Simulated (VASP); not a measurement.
# Ga3Sn (I4/mmm) in VASP: single point with PBEsol

Aim: the single point of Ga3Sn with PBEsol.

Program: VASP 6.6.1. These are calculated values, not measurements. Logs are shortened: lines on timing, memory, paths and dates and some standing lists are left out, and cuts for length are marked.

**1. The cell of the first run**

The structure is tetragonal, space group I4/mmm (No. 139). The conventional cell has a = 4.556 Å, b = 4.556 Å, c = 7.934 Å, α = 90.00°, β = 90.00°, γ = 90.00°. Within 4.0 Å of Ga (site symmetry -4m2) lie 10 Ga at 3.02 to 3.97 Å and 4 Sn at 3.02 Å. Ga (site symmetry 4/mmm) has 8 Ga at 3.02 Å and 6 Sn at 3.22 to 3.97 Å within 4.0 Å. Sn (site symmetry 4/mmm) has 14 Ga at 3.02 to 3.97 Å within 4.0 Å.

**2. Single point, PBEsol**

INCAR

```
PREC = Accurate
ENCUT = 520
EDIFF = 1E-6
ISMEAR = -1
SIGMA = 0.15
LREAL = F
LASPH = T
NELM = 80
ALGO = Normal
ISIF = 2
LWAVE = F
LCHARG = F
GGA = PS
NBANDS = 34
```

KPOINTS

```
regular mesh
0
Gamma
  7 7 7
```

POSCAR

```
Ga3Sn
1.0
   -2.2781882100      2.2781882100      3.9669829200
    2.2781882100     -2.2781882100      3.9669829200
    2.2781882100      2.2781882100     -3.9669829200
Ga Sn
3 1
Direct
    0.7500000000      0.2500000000      0.5000000000
    0.2500000000      0.7500000000      0.5000000000
    0.5000000000      0.5000000000      0.0000000000
    0.0000000000      0.0000000000      0.0000000000
```

Potentials or basis: VASP PAW PBE potentials, release 64 (Ga_d, Sn_d).

Command:

```console
$ cat potpaw_PBE.64/Ga_d/POTCAR potpaw_PBE.64/Sn_d/POTCAR > POTCAR
$ mpirun -np 1 vasp_std > vasp.out
```

OUTCAR:

```text
PREC = Accurate
   ENCUT = 520
   EDIFF = 1E-6
   ISMEAR = -1
   LREAL = F
   LASPH = T
   NELM = 80
   ISIF = 2
   GGA = PS

 ion  position               nearest neighbor table
   1  0.750  0.250  0.500-   4 3.02   4 3.02   4 3.02   4 3.02
   2  0.250  0.750  0.500-   4 3.02   4 3.02   4 3.02   4 3.02
   3  0.500  0.500  0.000-   4 3.22   4 3.22   4 3.22   4 3.22
   4  0.000  0.000  0.000-   1 3.02   2 3.02   1 3.02   2 3.02   1 3.02   2 3.02   1 3.02   2 3.02
                             3 3.22   3 3.22   3 3.22   3 3.22

  LATTYP: Found a body centered tetragonal cell.
 ALAT       =     4.5563764200
 C/A-ratio  =     1.7412884952

  Lattice vectors:

 A1 = (  -2.2781882100,   2.2781882100,   3.9669829200)
 A2 = (   2.2781882100,  -2.2781882100,   3.9669829200)
 A3 = (   2.2781882100,   2.2781882100,  -3.9669829200)

Analysis of symmetry for initial positions (statically):
=====================================================================
 Subroutine PRICEL returns:
 Original cell was already a primitive cell.

 Routine SETGRP: Setting up the symmetry group for a
 body centered tetragonal supercell.

 Subroutine GETGRP returns: Found 16 space group operations
 (whereof 16 operations were pure point group operations)
 out of a pool of 16 trial point group operations.

The static configuration has the point symmetry D_4h.

Analysis of symmetry for dynamics (positions and initial velocities):
=====================================================================
 Subroutine PRICEL returns:
 Original cell was already a primitive cell.

 Routine SETGRP: Setting up the symmetry group for a
 body centered tetragonal supercell.

 Subroutine GETGRP returns: Found 16 space group operations
 (whereof 16 operations were pure point group operations)
 out of a pool of 16 trial point group operations.

The dynamic configuration has the point symmetry D_4h.

 Subroutine INISYM returns: Found 16 space group operations
 (whereof 16 operations are pure point group operations),
 and found     1 'primitive' translations

----------------------------------------------------------------------------------------

                                     Primitive cell

  volume of cell :      82.3568

  direct lattice vectors                    reciprocal lattice vectors
[... 82 lines left out ...]
   PREC   = accura    normal or accurate (medium, high low for compatibility)
   ISTART =      0    job   : 0-new  1-cont  2-samecut
   ICHARG =      2    charge: 1-file 2-atom 10-const
   ISPIN  =      1    spin polarized calculation?
   LNONCOLLINEAR =      F non collinear calculations
   LSORBIT =      F    spin-orbit coupling
   LASPH  =      T    aspherical Exc in radial PAW
   ENCUT  =  520.0 eV  38.22 Ry    6.18 a.u.   9.50  9.50  9.50*2*pi/ulx,y,z
   NELM   =     80;   NELMIN=  2; NELMDL= -5     # of ELM steps
   EDIFF  = 0.1E-05   stopping-criterion for ELM
   LREAL  =      F    real-space projection
   EDIFFG = 0.1E-04   stopping-criterion for IOM
   NSW    =      0    number of steps for IOM
   IBRION =     -1    ionic relax: 0-MD 1-quasi-New 2-CG
   NFREE  =      0    steps in history (QN), initial steepest desc. (CG)
   ISIF   =      2    stress and relaxation
   ISYM   =      2    0-nonsym 1-usesym 2-fastsym
   POTIM  = 0.5000    time-step for ionic-motion
   TEBEG  =    0.0;   TEEND  =   0.0 temperature during run
   PSTRESS=    0.0 pullay stress
   NELECT =      53.0000    total number of electrons
   NUPDOWN=      -1.0000    fix difference up-down
   EMIN   =  10.00;   EMAX   =-10.00  energy-range for DOS
   EFERMI =   0.00;   METHOD = LEGACY
   ISMEAR =    -1;   SIGMA  =   0.15  broadening in eV -4-tet -1-fermi 0-gaus
   EFERMI_NEDOS =   21; number of points for ismear=-14 and -15
   IALGO  =     38    algorithm
   IMIX   =      4    mixing-type and parameters
     AMIX     =   0.40;   BMIX     =  1.00
     AMIX_MAG =   1.60;   BMIX_MAG =  1.00
  volume/ion in A,a.u.               =      20.59       138.94
  Fermi-wavevector in a.u.,A,eV,Ry     =   1.413406  2.670950 27.180585  1.997717
  Thomas-Fermi vector in A             =   2.535055
   LORBIT       =      0    0 simple, 1 ext, 2 COOP (PROOUT), +10 PAW based schemes
   GGA     = PS    functional components
   LHFCALC =     F    Hartree Fock is set to
   AEXX    =    0.0000 exact exchange contribution
   IVDW    =     0    specifies the selected vdW correction
   LEPSILON=     F    determine dielectric tensor
   LRPA    =     F    only Hartree local field effects (RPA)
 non-spin polarized calculation
  energy-cutoff  :      520.00
  volume of cell :       82.36
 maximum number of plane-waves:      2235
 NGX is ok and might be reduce to    40
   NGX = 19   NGY = 19   NGZ = 19

 number of electron      52.9999983 magnetization

 Free energy of the ion-electron system (eV)
  ---------------------------------------------------
  ext. energy  EPLUGINS =         0.00000000
  ---------------------------------------------------
  free energy    TOTEN  =       -14.21996247 eV

  energy without entropy =      -14.11076887  energy(sigma->0) =      -14.16536567

 E-fermi :   6.3646     XC(G=0): -11.0260

 val. band max:        6.3195457713   @ k =  -0.4286  -0.4286   0.1429
 cond. band min:       6.3688998475   @ k =  -0.4286   0.1429  -0.0000
 fundamental gap:      0.0493540762
 Fermi energy:         6.3646144315

 k-point     1 :       0.0000    0.0000    0.0000
  band No.  band energies     occupation
      1     -14.9446      2.00000
      2     -14.9407      2.00000
      3     -14.9407      2.00000
      4     -14.9320      2.00000
      5     -14.9257      2.00000
      6      -8.4802      2.00000
[... 877 lines left out ...]
     33      12.2198      0.00000
     34      12.3302      0.00000

 [... further k-points ...]
[... 5 lines left out ...]
  --------------------------------------------------------------------------------------
  -------------------------------------------------------------------------------------
  Total       -0.7360419     -0.7360419      0.1872629      0.0000000     -0.0000000      0.0000000
  in kB      -14.3190296    -14.3190296      3.6430304      0.0000000     -0.0000000      0.0000000
  external PRESSURE =      -8.3316763 kB  Pullay stress =       0.0000000 kB

 VOLUME and BASIS-vectors are now :
 -----------------------------------------------------------------------------
  energy-cutoff  :      520.00
  volume of cell :       82.36
      direct lattice vectors                 reciprocal lattice vectors
    -2.278188210  2.278188210  3.966982920     0.000000000  0.219472648  0.126040371
     2.278188210 -2.278188210  3.966982920     0.219472648  0.000000000  0.126040371
     2.278188210  2.278188210 -3.966982920     0.219472648  0.219472648  0.000000000

 POSITION                                       TOTAL-FORCE (eV/Angst)
 -----------------------------------------------------------------------------------
     -0.00000      2.27819      1.98349         0.000000     -0.000000      0.000000
      2.27819     -0.00000      1.98349        -0.000000      0.000000     -0.000000
      0.00000      0.00000      3.96698        -0.000000      0.000000      0.000000
      0.00000      0.00000      0.00000        -0.000000      0.000000      0.000000
 -----------------------------------------------------------------------------------
    total drift:                               -0.000000     -0.000000      0.000000

  FREE ENERGIE OF THE ION-ELECTRON SYSTEM (eV)
  ---------------------------------------------------
  free  energy   TOTEN  =       -14.2199624738 eV

  energy  without entropy=      -14.1107688743  energy(sigma->0) =      -14.16536567
```

OSZICAR:

```text
N       E                     dE             d eps       ncg     rms          rms(c)
DAV:   1     0.397654262529E+03    0.39765E+03   -0.25623E+04  2784   0.278E+03
DAV:   2     0.388205149387E+02   -0.35883E+03   -0.35210E+03  2760   0.557E+02
DAV:   3    -0.123192564927E+02   -0.51140E+02   -0.50499E+02  3026   0.171E+02
DAV:   4    -0.142901756236E+02   -0.19709E+01   -0.19575E+01  3148   0.362E+01
DAV:   5    -0.143568871336E+02   -0.66712E-01   -0.66694E-01  3990   0.651E+00    0.233E+00
DAV:   6    -0.142464438606E+02    0.11044E+00   -0.22390E-01  3418   0.597E+00    0.118E+00
DAV:   7    -0.142223374040E+02    0.24106E-01   -0.60215E-02  3670   0.244E+00    0.267E-01
DAV:   8    -0.142199875393E+02    0.23499E-02   -0.59962E-03  3050   0.100E+00    0.419E-02
DAV:   9    -0.142199562472E+02    0.31292E-04   -0.67964E-04  3506   0.628E-01    0.247E-02
DAV:  10    -0.142199606168E+02   -0.43696E-05   -0.88192E-05  4364   0.215E-01    0.140E-02
DAV:  11    -0.142199614098E+02   -0.79298E-06   -0.10953E-05  3560   0.134E-01    0.161E-03
DAV:  12    -0.142199624380E+02   -0.10282E-05   -0.91912E-06  2698   0.255E-02    0.786E-04
DAV:  13    -0.142199624738E+02   -0.35776E-07   -0.15421E-07  1634   0.110E-02
   1 F= -.14219962E+02 E0= -.14165366E+02  d E =-.109194E+00
```

stdout:

```text
POSCAR found type information on POSCAR GaSn
 POSCAR found :  2 types and       4 ions
 scaLAPACK will be used
 -----------------------------------------------------------------------------
|                                                                             |
|                                                                             |
|     You enforced a specific xc type in the INCAR file but a different       |
|     I HOPE YOU KNOW WHAT YOU ARE DOING!                                     |
|                                                                             |
 -----------------------------------------------------------------------------

 LDA part: xc-table for (Slater+PW92), standard interpolation
 POSCAR, INCAR and KPOINTS ok, starting setup
 FFT: planning ... GRIDC
 FFT: planning ... GRID_SOFT
 FFT: planning ... GRID
 WAVECAR not read
 entering main loop
```

Wall time 73 s (1 thread of Intel Xeon 6975P-C (Granite Rapids), shared host); peak memory 0.29 GiB.

Results:

```
Free energy            : -14.2200 eV
Pressure               : -0.8 GPa
Band gap on the k mesh : zero (an odd number of electrons leaves a band half filled)
```

Caveat: the PAW data sets were made with another functional, which shifts forces and pressure a little; spin-orbit coupling is left out, which moves the levels of the heavy elements.
